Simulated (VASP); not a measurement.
# AgTe4Au (P2/c) in VASP: single point with PBEsol

Aim: the single point of AgTe4Au with PBEsol.

Everything below comes from runs of VASP 6.6.1. Logs are shortened: lines on timing, memory, paths and dates and some standing lists are left out, and cuts for length are marked.

## (1) The cell of the first run

The structure is monoclinic, space group P2/c (No. 13). Conventional cell: a = 8.672 Å, b = 4.049 Å, c = 10.008 Å, α = 90.00°, β = 124.89°, γ = 90.00°. Ag (site symmetry 2) has 6 Te at 2.75 to 2.81 Å within 3.6 Å. Within 4.3 Å of Te (site symmetry 1) lie 2 Au at 2.74 to 4.22 Å and 4 Ag at 2.81 to 4.25 Å and 12 Te at 3.07 to 4.12 Å. Within 3.8 Å of Te (site symmetry 1) lie 1 Ag at 2.75 Å and 2 Au at 2.76 to 2.80 Å and 6 Te at 3.07 to 3.80 Å. Within 3.6 Å of Au (site symmetry -1) lie 6 Te at 2.74 to 2.80 Å.

## (2) Single point, PBEsol

File INCAR:

```
PREC     = Accurate       # precision mode
ENCUT    = 500            # plane-wave cutoff, eV
EDIFF    = 1E-6           # SCF threshold, eV
ISMEAR   = 0              # smearing method
SIGMA    = 0.1            # smearing width, eV
LREAL    = F              # projectors in reciprocal space
LASPH    = T              # aspherical terms in the spheres
NELM     = 120            # most SCF steps
ALGO     = Normal         # electronic algorithm
ISIF     = 2              # what is computed and relaxed
LWAVE    = F              # write WAVECAR
LCHARG   = F              # write CHGCAR
GGA      = PS             # functional
NBANDS   = 58             # bands
GGA_COMPAT= F
```

File KPOINTS:

```
regular mesh
0
Gamma
  4 4 4
```

File POSCAR:

```
AgTe4Au
1.0
    8.7229929313      0.0000000000     -0.0672792765
    0.0000000000      4.0489911614      0.0000000000
   -5.7289970553      0.0000000000      8.2065298363
Ag Te Au
2 8 2
Direct
    0.5000000000      0.4966566362      0.2500000000
    0.5000000000      0.5033433638      0.7500000000
    0.6747014392      0.0033908526      0.6888391184
    0.3252985608      0.0033908526      0.8111608816
    0.3252985608      0.9966091474      0.3111608816
    0.6747014392      0.9966091474      0.1888391184
    0.1706042633      0.4934694784      0.9401310039
    0.8293957367      0.4934694784      0.5598689961
    0.8293957367      0.5065305216      0.0598689961
    0.1706042633      0.5065305216      0.4401310039
    0.0000000000      0.0000000000      0.0000000000
    0.0000000000      0.0000000000      0.5000000000
```

Potentials or basis: VASP PAW PBE potentials, release 64 (Ag, Te, Au).

Launch:

```console
> cat potpaw_PBE.64/Ag/POTCAR potpaw_PBE.64/Te/POTCAR potpaw_PBE.64/Au/POTCAR > POTCAR
> mpirun -np 1 vasp_std > vasp.out
```

OUTCAR:

```text
PREC = Accurate
   ENCUT = 500
   EDIFF = 1E-6
   ISMEAR = 0
   LREAL = F
   LASPH = T
   NELM = 120
   ISIF = 2
   GGA = PS

 ion  position               nearest neighbor table
   1  0.500  0.497  0.250-   7 2.75   8 2.75   5 2.81   6 2.81   5 2.81   6 2.81
   2  0.500  0.503  0.750-   9 2.75  10 2.75   3 2.81   4 2.81   3 2.81   4 2.81
   3  0.675  0.003  0.689-  11 2.74   2 2.81   2 2.81   8 3.07   8 3.13   5 3.20
   4  0.325  0.003  0.811-  12 2.74   2 2.81   2 2.81   7 3.07   7 3.13   6 3.20
   5  0.325  0.997  0.311-  11 2.74   1 2.81   1 2.81  10 3.07  10 3.13   3 3.20
   6  0.675  0.997  0.189-  12 2.74   1 2.81   1 2.81   9 3.07   9 3.13   4 3.20
   7  0.171  0.493  0.940-   1 2.75  11 2.76  11 2.80   4 3.07   4 3.13   8 3.20
   8  0.829  0.493  0.560-   1 2.75  12 2.76  12 2.80   3 3.07   3 3.13   7 3.20
   9  0.829  0.507  0.060-   2 2.75  11 2.76  11 2.80   6 3.07   6 3.13  10 3.20
  10  0.171  0.507  0.440-   2 2.75  12 2.76  12 2.80   5 3.07   5 3.13   9 3.20
  11  0.000  0.000  0.000-   3 2.74   5 2.74   7 2.76   9 2.76   9 2.80   7 2.80
  12  0.000  0.000  0.500-   4 2.74   6 2.74   8 2.76  10 2.76  10 2.80   8 2.80

  LATTYP: Found a simple monoclinic cell.
 ALAT       =     8.6724512671
 B/A-ratio  =     0.4668796672
 C/A-ratio  =     1.0058577577
 COS(beta)  =    -0.3379819215

  Lattice vectors:

 A1 = (   2.9939958760,   0.0000000000,   8.1392505598)
 A2 = (   0.0000000000,   4.0489911614,   0.0000000000)
 A3 = (  -8.7229929313,   0.0000000000,   0.0672792765)

Analysis of symmetry for initial positions (statically):
=====================================================================
 Subroutine PRICEL returns:
 Original cell was already a primitive cell.

 Routine SETGRP: Setting up the symmetry group for a
 simple monoclinic supercell.

 Subroutine GETGRP returns: Found  4 space group operations
 (whereof  2 operations were pure point group operations)
 out of a pool of  4 trial point group operations.

The static configuration has the point symmetry S_2 .
 The point group associated with its full space group is C_2h.

Analysis of symmetry for dynamics (positions and initial velocities):
=====================================================================
 Subroutine PRICEL returns:
 Original cell was already a primitive cell.

 Routine SETGRP: Setting up the symmetry group for a
 simple monoclinic supercell.

 Subroutine GETGRP returns: Found  4 space group operations
 (whereof  2 operations were pure point group operations)
 out of a pool of  4 trial point group operations.

The dynamic configuration has the point symmetry S_2 .
 The point group associated with its full space group is C_2h.

 Subroutine INISYM returns: Found  4 space group operations
 (whereof  2 operations are pure point group operations),
 and found     1 'primitive' translations

----------------------------------------------------------------------------------------

                                     Primitive cell

  volume of cell :     288.2884

  direct lattice vectors                    reciprocal lattice vectors
     8.722992931  0.000000000 -0.067279276     0.115260155  0.000000000  0.080463375
     0.000000000  4.048991161  0.000000000     0.000000000  0.246975101  0.000000000
    -5.728997055  0.000000000  8.206529836     0.000944933  0.000000000  0.122513844

  length of vectors
     8.723252385  4.048991161 10.008423413     0.140567628  0.246975101  0.122517488

  position of ions in fractional coordinates (direct lattice)
     0.500000000  0.496656636  0.250000000
     0.500000000  0.503343364  0.750000000
     0.674701439  0.003390853  0.688839118
     0.325298561  0.003390853  0.811160882
     0.325298561  0.996609147  0.311160882
     0.674701439  0.996609147  0.188839118
     0.170604263  0.493469478  0.940131004
     0.829395737  0.493469478  0.559868996
     0.829395737  0.506530522  0.059868996
     0.170604263  0.506530522  0.440131004
     0.000000000  0.000000000  0.000000000
     0.000000000  0.000000000  0.500000000

  ion indices of the primitive-cell ions
   primitive index   ion index
                 1           1
                 2           2
                 3           3
                 4           4
                 5           5
                 6           6
                 7           7
                 8           8
                 9           9
                10          10
                11          11
                12          12

----------------------------------------------------------------------------------------

 KPOINTS: regular mesh

Automatic generation of k-mesh.
 Grid dimensions read from file:
 generate k-points for:    4    4    4

 Generating k-lattice:

  Cartesian coordinates                     Fractional coordinates (reciprocal lattice)
     0.028815039  0.000000000  0.020115844     0.250000000  0.000000000  0.000000000
     0.000000000  0.061743775  0.000000000     0.000000000  0.250000000  0.000000000
     0.000236233  0.000000000  0.030628461     0.000000000  0.000000000  0.250000000

  Length of vectors
     0.035141907  0.061743775  0.030629372

  Shift w.r.t. Gamma in fractional coordinates (k-lattice)
     0.000000000  0.000000000  0.000000000

 Subroutine IBZKPT returns following result:
 ===========================================

 Found     30 irreducible k-points:

 Following reciprocal coordinates:
            Coordinates               Weight
  0.000000  0.000000  0.000000      1.000000
  0.250000  0.000000 -0.000000      2.000000
  0.500000  0.000000 -0.000000      1.000000
  0.000000  0.250000  0.000000      2.000000
  0.250000  0.250000 -0.000000      4.000000
  0.500000  0.250000 -0.000000      2.000000
[... 16 lines left out ...]
  0.250000  0.000000  0.500000      2.000000
  0.500000  0.000000  0.500000      1.000000
 [... further k-points ...]
   k-points           NKPTS =     30   k-points in BZ     NKDIM =     30   number of bands    NBANDS=     58
   number of dos      NEDOS =    301   number of ions     NIONS =     12
   total plane-waves  NPLWV = 153600
   dimension x,y,z NGX =    64 NGY =   30 NGZ =   80
   dimension x,y,z NGXF=   128 NGYF=   60 NGZF=  160
   ions per type =               2   8   2
   NGX,Y,Z   is equivalent  to a cutoff of  12.20, 12.32, 13.29 a.u.
   NGXF,Y,Z  is equivalent  to a cutoff of  24.39, 24.64, 26.58 a.u.
 SYSTEM =  unknown system
   PREC   = accura    normal or accurate (medium, high low for compatibility)
   ISTART =      0    job   : 0-new  1-cont  2-samecut
   ICHARG =      2    charge: 1-file 2-atom 10-const
   ISPIN  =      1    spin polarized calculation?
   LNONCOLLINEAR =      F non collinear calculations
   LSORBIT =      F    spin-orbit coupling
   LASPH  =      T    aspherical Exc in radial PAW
   ENCUT  =  500.0 eV  36.75 Ry    6.06 a.u.  15.90  7.38 18.25*2*pi/ulx,y,z
   NELM   =    120;   NELMIN=  2; NELMDL= -5     # of ELM steps
   EDIFF  = 0.1E-05   stopping-criterion for ELM
   LREAL  =      F    real-space projection
[... 7 lines left out ...]
   TEBEG  =    0.0;   TEEND  =   0.0 temperature during run
   PSTRESS=    0.0 pullay stress
   NELECT =      92.0000    total number of electrons
   NUPDOWN=      -1.0000    fix difference up-down
   EMIN   =  10.00;   EMAX   =-10.00  energy-range for DOS
   EFERMI =   0.00;   METHOD = LEGACY
   ISMEAR =     0;   SIGMA  =   0.10  broadening in eV -4-tet -1-fermi 0-gaus
   EFERMI_NEDOS =   21; number of points for ismear=-14 and -15
   IALGO  =     38    algorithm
   IMIX   =      4    mixing-type and parameters
     AMIX     =   0.40;   BMIX     =  1.00
     AMIX_MAG =   1.60;   BMIX_MAG =  1.00
  volume/ion in A,a.u.               =      24.02       162.12
  Fermi-wavevector in a.u.,A,eV,Ry     =   1.118738  2.114108 17.028707  1.251575
  Thomas-Fermi vector in A             =   2.255371
   LORBIT       =      0    0 simple, 1 ext, 2 COOP (PROOUT), +10 PAW based schemes
   GGA     = PS    functional components
   LHFCALC =     F    Hartree Fock is set to
   AEXX    =    0.0000 exact exchange contribution
   IVDW    =     0    specifies the selected vdW correction
   LEPSILON=     F    determine dielectric tensor
   LRPA    =     F    only Hartree local field effects (RPA)
 non-spin polarized calculation
 Gauss-broadening in eV      SIGMA  =   0.10
  energy-cutoff  :      500.00
  volume of cell :      288.29
 maximum number of plane-waves:      7357
   NGX = 31   NGY = 15   NGZ = 37

 number of electron      91.9999996 magnetization

 Free energy of the ion-electron system (eV)
  ---------------------------------------------------
  ext. energy  EPLUGINS =         0.00000000
  ---------------------------------------------------
  free energy    TOTEN  =       -43.15616479 eV

  energy without entropy =      -43.12783420  energy(sigma->0) =      -43.14199950

 E-fermi :   8.5105     XC(G=0): -10.7729

 val. band max:        8.5015532128   @ k =   0.2500   0.0000  -0.0000
 cond. band min:       8.5123879817   @ k =   0.2500   0.0000   0.5000
 fundamental gap:      0.0108347689
 Fermi energy:         8.5104946922

 k-point     1 :       0.0000    0.0000    0.0000
  band No.  band energies     occupation
      1      -5.4672      2.00000
      2      -4.1580      2.00000
      3      -4.1358      2.00000
      4      -3.8123      2.00000
      5      -3.3407      2.00000
      6      -2.9712      2.00000
[... 50 lines left out ...]
     57      12.2064      0.00000
     58      13.5143      0.00000

 k-point     2 :       0.2500    0.0000   -0.0000
  band No.  band energies     occupation
      1      -5.3187      2.00000
      2      -4.4216      2.00000
      3      -4.2335      2.00000
      4      -3.8275      2.00000
      5      -3.5009      2.00000
      6      -2.7681      2.00000
[... 50 lines left out ...]
     57      12.8215      0.00000
     58      13.4846      0.00000

 k-point     3 :       0.5000    0.0000   -0.0000
  band No.  band energies     occupation
      1      -4.9904      2.00000
      2      -4.7473      2.00000
      3      -4.5230      2.00000
      4      -3.7450      2.00000
      5      -3.5215      2.00000
      6      -2.6405      2.00000
[... 1216 lines left out ...]
      3      -4.5071      2.00000
      4      -3.7284      2.00000
      5      -2.7042      2.00000
      6      -2.5532      2.00000
[... 50 lines left out ...]
     57      12.8699      0.00000
     58      13.1353      0.00000

 k-point    24 :       0.5000    0.0000    0.5000
  band No.  band energies     occupation
      1      -5.0133      2.00000
      2      -5.0133      2.00000
      3      -4.0976      2.00000
      4      -4.0976      2.00000
      5      -2.5084      2.00000
      6      -2.5084      2.00000
[... 50 lines left out ...]
     57      12.9420      0.00000
     58      12.9420      0.00000

 [... further k-points ...]

------------------------ aborting loop because EDIFF is reached ----------------------------------------

  FORCE on cell =-STRESS in cart. coord.  units (eV):
  Direction    XX          YY          ZZ          XY          YZ          ZX
  --------------------------------------------------------------------------------------
  -------------------------------------------------------------------------------------
  Total        9.1304333      9.1749784      9.1895623      0.0000000      0.0000000     -0.0150723
  in kB       50.7428424     50.9904040     51.0714544      0.0000000      0.0000000     -0.0837648
  external PRESSURE =      50.9349002 kB  Pullay stress =       0.0000000 kB

 VOLUME and BASIS-vectors are now :
 -----------------------------------------------------------------------------
  energy-cutoff  :      500.00
  volume of cell :      288.29
      direct lattice vectors                 reciprocal lattice vectors
     8.722992931  0.000000000 -0.067279276     0.115260155  0.000000000  0.080463375
     0.000000000  4.048991161  0.000000000     0.000000000  0.246975101  0.000000000
    -5.728997055  0.000000000  8.206529836     0.000944933  0.000000000  0.122513844

 POSITION                                       TOTAL-FORCE (eV/Angst)
 -----------------------------------------------------------------------------------
      2.92925      2.01096      2.01799         0.000000      0.034133      0.000000
      0.06475      2.03803      6.12126         0.000000     -0.034133     -0.000000
      1.93906      0.01373      5.60759        -0.000084     -0.001747      0.008783
     -1.80956      0.01373      6.63493         0.000084     -0.001747     -0.008783
      1.05494      4.03526      2.53167         0.000084      0.001747     -0.008783
      4.80356      4.03526      1.50432        -0.000084      0.001747      0.008783
     -3.89783      1.99805      7.70374         0.003597      0.028449     -0.011742
      4.02733      1.99805      4.53878        -0.003597      0.028449      0.011742
      6.89182      2.05094      0.43552        -0.003597     -0.028449      0.011742
     -1.03333      2.05094      3.60047         0.003597     -0.028449     -0.011742
      0.00000      0.00000      0.00000         0.000000      0.000000      0.000000
     -2.86450      0.00000      4.10326         0.000000      0.000000      0.000000
 -----------------------------------------------------------------------------------
    total drift:                                0.000000      0.000000     -0.000000

  FREE ENERGIE OF THE ION-ELECTRON SYSTEM (eV)
  ---------------------------------------------------
  free  energy   TOTEN  =       -43.1561647909 eV

  energy  without entropy=      -43.1278342025  energy(sigma->0) =      -43.14199950
```

Run time: 24 min. Hardware: 1 thread of Intel Xeon 8259CL, shared host; peak memory 0.62 GiB.

What came out:

- Free energy: -43.1562 eV
- Pressure: 5.1 GPa
- Largest force: 0.034 eV/Å
- Band gap on the k mesh: zero (bands 46 and 47 overlap by 1.04 eV)

Forces on the atoms (eV/Å):
```
Ag   0.000  0.034  0.000
Ag   0.000 -0.034  0.000
Te   0.000 -0.002  0.009
Te   0.000 -0.002 -0.009
Te   0.000  0.002 -0.009
Te   0.000  0.002  0.009
Te   0.004  0.028 -0.012
Te  -0.004  0.028  0.012
Te  -0.004 -0.028  0.012
Te   0.004 -0.028 -0.012
Au   0.000  0.000  0.000
Au   0.000  0.000  0.000
```

Levels at points of the mesh, in eV from the Fermi level:
| k point | band 42 | band 43 | band 44 | band 45 | band 46 | band 47 | band 48 | band 49 | band 50 | band 51 |
| --- | --- | --- | --- | --- | --- | --- | --- | --- | --- | --- |
| (0.00, 0.00, 0.00) | -0.97 | -0.67 | -0.53 | -0.37 | -0.35 | -0.06 | 0.13 | 0.38 | 0.62 | 1.10 |
| (0.50, 0.00, 0.00) | -1.56 | -1.41 | -1.27 | -0.72 | 0.41 | 1.22 | 1.33 | 1.38 | 1.40 | 1.60 |
| (0.00, 0.50, 0.00) | -1.19 | -0.99 | -0.87 | -0.75 | -0.65 | -0.55 | -0.42 | -0.30 | 0.12 | 0.37 |
| (0.50, 0.50, 0.00) | -3.15 | -2.64 | -2.59 | -1.41 | -1.05 | 1.48 | 1.82 | 1.93 | 1.97 | 2.19 |
| (0.00, 0.00, 0.50) | -0.92 | -0.14 | -0.14 | 0.49 | 0.49 | 0.60 | 0.60 | 1.01 | 1.01 | 1.76 |
| (0.50, 0.00, 0.50) | -1.49 | -1.23 | -1.23 | -0.26 | -0.26 | 0.34 | 0.34 | 1.29 | 1.29 | 1.51 |
| (0.00, 0.50, 0.50) | -1.32 | -1.19 | -1.19 | -0.66 | -0.66 | -0.31 | -0.31 | 1.51 | 1.51 | 1.75 |
| (0.50, 0.50, 0.50) | -1.11 | -1.02 | -1.02 | -0.58 | -0.58 | -0.43 | -0.43 | 0.61 | 0.61 | 1.01 |

Caveat: the k points lie up to 0.39 Å⁻¹ apart, too coarse for converged energies and pressures of a metal; the PAW data sets were made with another functional, which shifts forces and pressure a little; spin-orbit coupling is left out, which moves the levels of the heavy elements.
